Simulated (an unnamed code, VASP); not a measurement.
## AlAs: VASP beside the unnamed code

One calculation is typed for both programs; each brings its own data sets. How far apart do they land? The cell is taken from a series of runs on this material, whose earlier steps may have relaxed, scaled, displaced or heated it; both programs get it as it stands.

Program: the unnamed code. Level of theory: plane waves, with VASP 6.6.1 beside it; LDA. Results are calculated unless marked as measured.

**1. The structure**

Symmetry: I-4m2, No. 119, tetragonal system. The conventional cell has a = 3.942 Å, b = 3.942 Å, c = 5.798 Å, α = 90.00°, β = 90.00°, γ = 90.00°. Nearest to Al lie 4 As at 2.45 Å. As has 4 Al at 2.45 Å nearest. Farther neighbours are not listed.

Structure file:

```cif
data_structure
_symmetry_space_group_name_H-M 'I-4m2'
_symmetry_Int_Tables_number 119
_cell_length_a 3.9420
_cell_length_b 3.9420
_cell_length_c 5.7977
_cell_angle_alpha 90.000
_cell_angle_beta 90.000
_cell_angle_gamma 90.000
_cell_volume 90.09
loop_
_atom_site_label
_atom_site_type_symbol
_atom_site_symmetry_multiplicity
_atom_site_Wyckoff_symbol
_atom_site_fract_x
_atom_site_fract_y
_atom_site_fract_z
_atom_site_occupancy
Al1 Al 2 a 0.00000 0.00000 0.00000 1
As1 As 2 c 0.00000 0.50000 0.25000 1
```

**2. VASP: zone-centre phonons, LDA**

Second derivatives magnify differences that forces hide, and they need a tight electronic threshold.

Lines of VASP's logs that name or quote its potential files are left out.

File INCAR:

```
SYSTEM = AlAs
PREC = Accurate
ENCUT = 500
EDIFF = 1E-08
NELM = 120
ISMEAR = 0
SIGMA = 0.01
LREAL = .FALSE.
ALGO = Normal
GGA = PW92
NBANDS = 10
LORBIT = 11
LWAVE = .FALSE.
LCHARG = .FALSE.
ISIF = 2
IBRION = 8
LEPSILON = .TRUE.
LASPH = .TRUE.
GGA_COMPAT = .FALSE.
EFERMI = MIDGAP
KPAR = 2
```

File POSCAR:

```
AlAs
1.0
    0.0000000000      2.7874019174      2.8988698139
    2.7874019174      0.0000000000      2.8988698139
    2.7874019174      2.7874019174      0.0000000000
Al As
1 1
Direct
    0.0000000000      0.0000000000      0.0000000000
    0.7500000000      0.7500000000      0.7500000000
```

File KPOINTS:

```
Automatic mesh
0
Gamma
12 12 12
0 0 0
```

Potentials, in the order of the species: Al and As (LDA family, release 64).

Launch:

```
> mpirun -np 2 vasp_std
```

Numbers of over 12 decimals in the logs are rounded to 6 here.

Log:

```text
[banner, memory and clock lines left out]
running    2 mpi-ranks, on    1 nodes
 distrk:  each k-point on    1 cores,    2 groups
 distr:  one band on    1 cores,    1 groups

 POSCAR found type information on POSCAR AlAs
 POSCAR found :  2 types and       2 ions
|                                                                             |
|               ----> ADVICE to this user running VASP <----                  |
|                                                                             |
|     You enforced a specific xc type in the INCAR file but a different       |
|     [... a line on the potential file left out ...]
|     I HOPE YOU KNOW WHAT YOU ARE DOING!                                     |
|                                                                             |

 LDA part: xc-table for (Slater(with rela. corr.)+PW92), standard interpolation
 POSCAR, INCAR and KPOINTS ok, starting setup
 FFT: planning ... GRIDC
 FFT: planning ... GRID_SOFT
 FFT: planning ... GRID
 WAVECAR not read
 entering main loop
       N       E                     dE             d eps       ncg     rms          rms(c)
DAV:   1     0.126867034719E+02    0.12687E+02   -0.29676E+03  3316   0.582E+02
DAV:   2    -0.987735772781E+01   -0.22564E+02   -0.21551E+02  4214   0.892E+01
DAV:   3    -0.108150415583E+02   -0.93768E+00   -0.93614E+00  4074   0.191E+01
DAV:   4    -0.108214351055E+02   -0.63935E-02   -0.63929E-02  3892   0.185E+00
DAV:   5    -0.108215078107E+02   -0.72705E-04   -0.72705E-04  3844   0.193E-01    0.338E+00
DAV:   6    -0.105622501801E+02    0.25926E+00   -0.43420E-01  3554   0.254E+00    0.190E+00
DAV:   7    -0.105053106403E+02    0.56940E-01   -0.19247E-01  3914   0.179E+00    0.668E-01
DAV:   8    -0.105016973361E+02    0.36133E-02   -0.13732E-02  3516   0.572E-01    0.924E-02
DAV:   9    -0.105016535557E+02    0.43780E-04   -0.77692E-04  3634   0.151E-01    0.423E-02
DAV:  10    -0.105016655689E+02   -0.12013E-04   -0.35649E-05  3646   0.329E-02    0.106E-02
DAV:  11    -0.105016668351E+02   -0.12662E-05   -0.26512E-06  3882   0.954E-03    0.609E-03
DAV:  12    -0.105016664961E+02    0.33895E-06   -0.15292E-06  3538   0.503E-03    0.128E-03
DAV:  13    -0.105016664989E+02   -0.28047E-08   -0.41955E-08  3800   0.137E-03
   1 F= -.10501666E+02 E0= -.10501666E+02  d E =0.000000E+00
 Linear response reoptimize wavefunctions to high precision
DAV:   1    -0.105016664972E+02    0.16935E-08   -0.52141E-09  3576   0.333E-04
DAV:   2    -0.105016664973E+02   -0.25011E-11   -0.89850E-11  1826   0.701E-05
 Linear response G [H, r] |phi>, progress :
  Direction:   1
       N       E                     dE             d eps       ncg     rms
RMM:   1    -0.422323082341E+02   -0.42232E+02    0.50243E+01  8394   0.443E+01
RMM:   2    -0.342376510797E+02    0.79947E+01   -0.35855E+00  5364   0.113E+01
RMM:   3    -0.342380042638E+02   -0.35318E-03   -0.83857E-02  5465   0.153E+00
RMM:   4    -0.342364845440E+02    0.15197E-02   -0.31696E-03  5791   0.236E-01
RMM:   5    -0.342363198777E+02    0.16467E-03   -0.24661E-04  5751   0.402E-02
RMM:   6    -0.342363024187E+02    0.17459E-04   -0.29483E-05  5974   0.786E-03
RMM:   7    -0.342363003339E+02    0.20848E-05   -0.70696E-06  5949   0.161E-03
RMM:   8    -0.342362999963E+02    0.33764E-06   -0.44962E-06  6014   0.407E-04
RMM:   9    -0.342362999900E+02    0.62341E-08   -0.44374E-06  4917   0.156E-04
RMM:  10    -0.342362997194E+02    0.27067E-06   -0.18153E-06  3918   0.113E-04
RMM:  11    -0.342362996861E+02    0.33255E-07   -0.25326E-06  3397   0.110E-04
RMM:  12    -0.342362996622E+02    0.23920E-07   -0.19169E-06  2976   0.109E-04
RMM:  13    -0.342362996579E+02    0.42677E-08   -0.58955E-07  2390   0.109E-04
 Linear response G [H, r] |phi>, progress :
  Direction:   2
       N       E                     dE             d eps       ncg     rms
RMM:   1    -0.354754054824E+02   -0.35475E+02    0.84725E+01  8258   0.424E+01
RMM:   2    -0.301779034811E+02    0.52975E+01   -0.28883E+00  5357   0.103E+01
RMM:   3    -0.301827991162E+02   -0.48956E-02   -0.74724E-02  5480   0.140E+00
RMM:   4    -0.301812628684E+02    0.15362E-02   -0.29716E-03  5807   0.218E-01
RMM:   5    -0.301811051526E+02    0.15772E-03   -0.23639E-04  5793   0.378E-02
RMM:   6    -0.301810880994E+02    0.17053E-04   -0.26350E-05  6010   0.751E-03
RMM:   7    -0.301810860641E+02    0.20353E-05   -0.45039E-06  5997   0.158E-03
RMM:   8    -0.301810854144E+02    0.64966E-06    0.16503E-06  5989   0.429E-04
RMM:   9    -0.301810858056E+02   -0.39119E-06   -0.22060E-06  4852   0.186E-04
RMM:  10    -0.301810856284E+02    0.17720E-06    0.28088E-06  3959   0.145E-04
RMM:  11    -0.301810856575E+02   -0.29067E-07    0.11278E-06  3329   0.142E-04
RMM:  12    -0.301810856602E+02   -0.27333E-08    0.20736E-07  2884   0.141E-04
RMM:  13    -0.301810856557E+02    0.45183E-08    0.17194E-06  2312   0.141E-04
[...]
RMM:   6    -0.986498457636E+00   -0.15825E-08    0.35718E-09  5617   0.337E-04
 change of polarisation eV/A/(eV/A) component  2 :     0.761     1.973    -0.523
 dielectric tensor                  component  2 :     3.058     8.926    -2.102
 Linear response to external field (no local field effect), progress :
  Direction:   3
       N       E                     dE             d eps       ncg     rms          rms(c)
[...]
RMM:  11    -0.114161060466E+01    0.37488E-06   -0.23578E-08  9363   0.387E-05    0.257E-06
 change of polarisation eV/A/(eV/A) component  2 :     0.476     2.121     0.036
 dielectric tensor                  component  2 :     1.912     9.520     0.146
 Linear response to external field, progress :
  Direction:   3
       N       E                     dE             d eps       ncg     rms          rms(c)
RMM:   1    -0.116248110164E+01   -0.11625E+01   -0.50213E+00 12747   0.324E+00
RMM:   2    -0.118669087792E+01   -0.24210E-01   -0.12528E-02  9157   0.580E-01    0.150E+00
RMM:   3    -0.112734653657E+01    0.59344E-01   -0.40335E-02  9116   0.864E-01    0.820E-01
RMM:   4    -0.115750243707E+01   -0.30156E-01   -0.39153E-02  9144   0.896E-01    0.147E-01
RMM:   5    -0.116983747742E+01   -0.12335E-01   -0.11339E-03  9252   0.201E-01    0.192E-02
RMM:   6    -0.117044914988E+01   -0.61167E-03   -0.33694E-05  9545   0.329E-02    0.115E-02
RMM:   7    -0.117081031935E+01   -0.36117E-03   -0.19808E-06  9452   0.880E-03    0.818E-04
RMM:   8    -0.117080765007E+01    0.26693E-05   -0.28124E-08  9971   0.103E-03    0.439E-04
RMM:   9    -0.117081086668E+01   -0.32166E-05    0.85278E-09  9809   0.328E-04    0.402E-05
RMM:  10    -0.117081130005E+01   -0.43337E-06    0.24901E-08  7861   0.550E-05    0.118E-05
RMM:  11    -0.117081098808E+01    0.31197E-06    0.20907E-09  5403   0.404E-05    0.236E-06
 change of polarisation eV/A/(eV/A) component  3 :     0.780     0.186     2.175
 dielectric tensor                  component  3 :     3.134     0.746     9.736
 Linear response DOF=           4
 Linear response progress:
  Degree of freedom:   1/  4
       N       E                     dE             d eps       ncg     rms          rms(c)
RMM:   1    -0.702823255857E-02   -0.70282E-02    0.63401E-05 22789   0.535E-01
RMM:   2    -0.586175613962E-02    0.11665E-02   -0.49234E-04 14715   0.135E-01    0.487E-02
RMM:   3    -0.579654799412E-02    0.65208E-04   -0.14846E-05 15848   0.242E-02    0.297E-02
RMM:   4    -0.575569096496E-02    0.40857E-04   -0.92066E-06 15498   0.200E-02    0.202E-03
RMM:   5    -0.574858255493E-02    0.71084E-05   -0.29569E-07 16378   0.270E-03    0.689E-04
RMM:   6    -0.574575408461E-02    0.28285E-05   -0.27298E-08 16235   0.838E-04    0.215E-04
RMM:   7    -0.574539974943E-02    0.35434E-06   -0.42044E-09 16444   0.205E-04    0.389E-05
RMM:   8    -0.574540208415E-02   -0.23347E-08   -0.11373E-09 16640   0.332E-05    0.164E-05
 first order change of Fermi-energy  -0.62769E-05
 force on displaced ion       1 direction 1 :  -9.153   0.000   0.000
 Born effective charge ion    1 direction 1 :   2.076   0.000   0.000
 Linear response progress:
  Degree of freedom:   2/  4
       N       E                     dE             d eps       ncg     rms          rms(c)
RMM:   1    -0.710590121941E-02   -0.71059E-02    0.19869E-03 13007   0.548E-01
RMM:   2    -0.602560819608E-02    0.10803E-02   -0.47557E-04  8734   0.133E-01    0.498E-02
RMM:   3    -0.597231980874E-02    0.53288E-04   -0.14102E-05  9258   0.251E-02    0.301E-02
RMM:   4    -0.594842187297E-02    0.23898E-04   -0.98451E-06  9043   0.204E-02    0.251E-03
RMM:   5    -0.594080553692E-02    0.76163E-05   -0.32566E-07  9497   0.316E-03    0.658E-04
RMM:   6    -0.593826194935E-02    0.25436E-05   -0.26042E-08  9517   0.841E-04    0.241E-04
RMM:   7    -0.593778826187E-02    0.47369E-06   -0.12401E-09  9514   0.243E-04    0.453E-05
RMM:   8    -0.593773165719E-02    0.56605E-07    0.44240E-10  9695   0.465E-05    0.178E-05
RMM:   9    -0.593774567745E-02   -0.14020E-07    0.47821E-10  9720   0.176E-05    0.258E-06
RMM:  10    -0.593774048013E-02    0.51973E-08    0.59543E-10  9773   0.533E-06    0.717E-07
 first order change of Fermi-energy   0.13596E+01
 force on displaced ion       1 direction 3 :  -0.000  -0.000  -9.374
 Born effective charge ion    1 direction 3 :   0.000   0.000   2.254
 Linear response progress:
  Degree of freedom:   3/  4
       N       E                     dE             d eps       ncg     rms          rms(c)
RMM:   1    -0.460141622672E-01   -0.46014E-01    0.83731E-02 22140   0.118E+00
RMM:   2    -0.460565808981E-01   -0.42419E-04   -0.89343E-04 15233   0.200E-01    0.862E-02
RMM:   3    -0.461991680052E-01   -0.14259E-03   -0.69732E-05 15749   0.430E-02    0.488E-02
RMM:   4    -0.465601658965E-01   -0.36100E-03   -0.58687E-05 15480   0.379E-02    0.615E-03
RMM:   5    -0.465533761187E-01    0.67898E-05   -0.16902E-06 16213   0.735E-03    0.211E-03
RMM:   6    -0.465484323583E-01    0.49438E-05   -0.30222E-08 16728   0.107E-03    0.123E-03
RMM:   7    -0.465454786630E-01    0.29537E-05   -0.43028E-09 16529   0.357E-04    0.175E-04
RMM:   8    -0.465453242661E-01    0.15440E-06   -0.12985E-09 16942   0.809E-05    0.210E-05
RMM:   9    -0.465453704421E-01   -0.46176E-07   -0.10385E-09 17001   0.203E-05    0.278E-06
RMM:  10    -0.465453807257E-01   -0.10284E-07   -0.97732E-10 17404   0.749E-06    0.178E-06
RMM:  11    -0.465453801306E-01    0.59515E-09    0.14119E-09 13820   0.532E-06    0.435E-07
 first order change of Fermi-energy   0.38458E-04
 force on displaced ion       2 direction 1 :  -9.156  -0.000  -0.000
 Born effective charge ion    2 direction 1 :  -2.084   0.000   0.000
 Linear response progress:
  Degree of freedom:   4/  4
       N       E                     dE             d eps       ncg     rms          rms(c)
RMM:   1    -0.462120501303E-01   -0.46212E-01    0.87713E-02 12825   0.118E+00
RMM:   2    -0.463085640276E-01   -0.96514E-04   -0.90454E-04  8993   0.200E-01    0.902E-02
RMM:   3    -0.464581301701E-01   -0.14957E-03   -0.83697E-05  9182   0.458E-02    0.507E-02
RMM:   4    -0.468384653942E-01   -0.38034E-03   -0.70883E-05  9022   0.405E-02    0.664E-03
RMM:   5    -0.468313953823E-01    0.70700E-05   -0.21372E-06  9433   0.830E-03    0.226E-03
RMM:   6    -0.468263752540E-01    0.50201E-05   -0.32912E-08  9705   0.118E-03    0.130E-03
RMM:   7    -0.468235523811E-01    0.28229E-05   -0.29275E-09  9586   0.375E-04    0.186E-04
RMM:   8    -0.468234892249E-01    0.63156E-07    0.84691E-10  9795   0.834E-05    0.178E-05
RMM:   9    -0.468234879242E-01    0.13007E-08    0.11712E-09  9893   0.238E-05    0.326E-06
 first order change of Fermi-energy  -0.13591E+01
 force on displaced ion       2 direction 3 :  -0.000  -0.000  -9.379
 Born effective charge ion    2 direction 3 :   0.000   0.000  -2.260
 Born effective charges drift removed
 Linear response finished
```

Parts of OUTCAR (step 2):

```text
ion  position               nearest neighbor table
   1  0.000  0.000  0.000-   2 2.45   2 2.45   2 2.45   2 2.45
   2  0.750  0.750  0.750-   1 2.45   1 2.45   1 2.45   1 2.45

  LATTYP: Found a body centered tetragonal cell.
 ALAT       =     3.9419815954
 C/A-ratio  =     1.4707678074

 Subroutine GETGRP returns: Found  8 space group operations
 (whereof  8 operations were pure point group operations)

The static configuration has the point symmetry D_2d.

 Found    163 irreducible k-points:

   k-points           NKPTS =    163   k-points in BZ     NKDIM =    163   number of bands    NBANDS=     10

   dimension x,y,z NGX =    30 NGY =   30 NGZ =   30
   dimension x,y,z NGXF=    60 NGYF=   60 NGZF=   60

   ENCUT  =  500.0 eV  36.75 Ry    6.06 a.u.   7.33  7.33  7.19*2*pi/ulx,y,z

   NELECT =       8.0000    total number of electrons

 k-points in reciprocal lattice and weights: Automatic mesh
   0.00000000  0.00000000  0.00000000       0.001
   0.08333333  0.00000000  0.00000000       0.005
   0.16666667 -0.00000000  0.00000000       0.005
   0.25000000  0.00000000  0.00000000       0.005
   0.33333333  0.00000000  0.00000000       0.005
   0.41666667  0.00000000  0.00000000       0.005
   0.50000000  0.00000000  0.00000000       0.002
   0.08333333  0.08333333  0.00000000       0.001
   0.16666667  0.08333333  0.00000000       0.005
[...]
-0.33333333  0.16666667  0.50000000       0.002
  -0.25000000  0.25000000  0.50000000       0.001

 average (electrostatic) potential at core
       1 -74.3267       2 -52.9501

  Total        0.0843712      0.0843712     -0.5815007      0.0000000      0.0000000      0.0000000
  in kB        3.0008698      3.0008698    -20.6824934      0.0000000      0.0000000      0.0000000
  external PRESSURE =      -4.8935846 kB  Pullay stress =       0.0000000 kB

  energy-cutoff  :      500.00
  volume of cell :       45.05
      direct lattice vectors                 reciprocal lattice vectors
     0.000000000  2.787401917  2.898869814    -0.179378509  0.179378509  0.172481012
     2.787401917  0.000000000  2.898869814     0.179378509 -0.179378509  0.172481012
     2.787401917  2.787401917  0.000000000     0.179378509  0.179378509 -0.172481012

 POSITION                                       TOTAL-FORCE (eV/Angst)
 -----------------------------------------------------------------------------------
      0.00000      0.00000      0.00000        -0.000000     -0.000000     -0.000000
      4.18110      4.18110      4.34830         0.000000      0.000000      0.000000
 -----------------------------------------------------------------------------------
    total drift:                                0.000000      0.000000     -0.000000

 MACROSCOPIC STATIC DIELECTRIC TENSOR (including local field effects in DFT)
 ------------------------------------------------------
           9.520244     0.000000     0.000000
           0.000000     9.520244    -0.000000
          -0.000000     0.000000     9.735536
 ------------------------------------------------------

 PIEZOELECTRIC TENSOR (including local field effects)  for field in x, y, z        (C/m^2)
          XX          YY          ZZ          XY          YZ          ZX
  --------------------------------------------------------------------------------
  x     0.00000     0.00000     0.00000     0.00000     0.67012     0.00000
  y    -0.00000     0.00000     0.00000     0.00000     0.00000     0.67012
  z     0.00000     0.00000     0.00000     0.64542     0.00000     0.00000

 BORN EFFECTIVE CHARGES (including local field effects) (in |e|, cummulative output)
 ---------------------------------------------------------------------------------
 ion    1
    1     2.08097     0.00000     0.00000
    2     0.00000     2.08097     0.00000
    3     0.00000     0.00000     2.25726
 ion    2
    1    -2.08097     0.00000     0.00000
    2     0.00000    -2.08097     0.00000
    3     0.00000     0.00000    -2.25726

 Eigenvectors and eigenvalues of the dynamical matrix
 ----------------------------------------------------

   1 f  =   10.747431 THz    67.528103 2PiTHz  358.495722 cm-1    44.447785 meV
             X         Y         Z           dx          dy          dz
      0.000000  0.000000  0.000000    -0.000000   -0.000000    0.857400
      4.181103  4.181103  4.348305    -0.000000   -0.000000   -0.514650

   2 f  =   10.619593 THz    66.724871 2PiTHz  354.231497 cm-1    43.919088 meV
             X         Y         Z           dx          dy          dz
      0.000000  0.000000  0.000000     0.857414   -0.000000    0.000000
      4.181103  4.181103  4.348305    -0.514627    0.000000    0.000000

   3 f  =   10.619593 THz    66.724871 2PiTHz  354.231497 cm-1    43.919088 meV
             X         Y         Z           dx          dy          dz
      0.000000  0.000000  0.000000     0.000000   -0.857414   -0.000000
      4.181103  4.181103  4.348305     0.000000    0.514627    0.000000

   4 f/i=    0.000836 THz     0.005252 2PiTHz    0.027880 cm-1     0.003457 meV
             X         Y         Z           dx          dy          dz
      0.000000  0.000000  0.000000    -0.291384   -0.424189    0.000000
      4.181103  4.181103  4.348305    -0.485472   -0.706736    0.000000

   5 f/i=    0.000836 THz     0.005252 2PiTHz    0.027880 cm-1     0.003457 meV
             X         Y         Z           dx          dy          dz
      0.000000  0.000000  0.000000     0.424189   -0.291384    0.000000
      4.181103  4.181103  4.348305     0.706736   -0.485472    0.000000

   6 f/i=    0.001140 THz     0.007164 2PiTHz    0.038030 cm-1     0.004715 meV
             X         Y         Z           dx          dy          dz
      0.000000  0.000000  0.000000    -0.000000    0.000000    0.514650
      4.181103  4.181103  4.348305    -0.000000    0.000000    0.857400

 MACROSCOPIC STATIC DIELECTRIC TENSOR IONIC CONTRIBUTION
 ------------------------------------------------------
           1.900245    -0.000000     0.000000
          -0.000000     1.900245     0.000000
           0.000000     0.000000     2.182899
 ------------------------------------------------------

 ELASTIC MODULI CONTR FROM IONIC RELAXATION (kBar)
 Direction    XX          YY          ZZ          XY          YZ          ZX
 --------------------------------------------------------------------------------
 XX           0.0000      0.0000      0.0000      0.0000      0.0000      0.0000
 YY           0.0000      0.0000      0.0000      0.0000      0.0000      0.0000
 ZZ           0.0000      0.0000      0.0000      0.0000      0.0000      0.0000
 XY           0.0000      0.0000      0.0000   -216.6350      0.0000      0.0000
 YZ           0.0000      0.0000      0.0000      0.0000   -233.8797      0.0000
 ZX           0.0000      0.0000      0.0000      0.0000      0.0000   -220.2960
 --------------------------------------------------------------------------------

 PIEZOELECTRIC TENSOR IONIC CONTR  for field in x, y, z        (C/m^2)
          XX          YY          ZZ          XY          YZ          ZX
  --------------------------------------------------------------------------------
  x     0.00000     0.00000     0.00000     0.00000    -0.62730     0.00000
  y     0.00000     0.00000     0.00000     0.00000     0.00000    -0.60881
  z     0.00000     0.00000     0.00000    -0.64707     0.00000     0.00000
```

The dielectric response converges more slowly with the mesh than energies do, so tensor and charges may still move on a finer one.

[end of part 1 of 2]

[Lines on the potential files, build, host, timing and source positions are cut from VASP's logs without a mark.]

[Logs are printed without paths, hosts, clocks, repeated set-up lines and the standing remarks that a program may print on its own settings, such as how far it seeks lower states.]

[Hosts, paths, dates, database ids (printed as entryN), source tags and the programs' standing remarks are cut or masked in the printed files.]

[VASP runs that did not converge can be left out without a line of their own.]
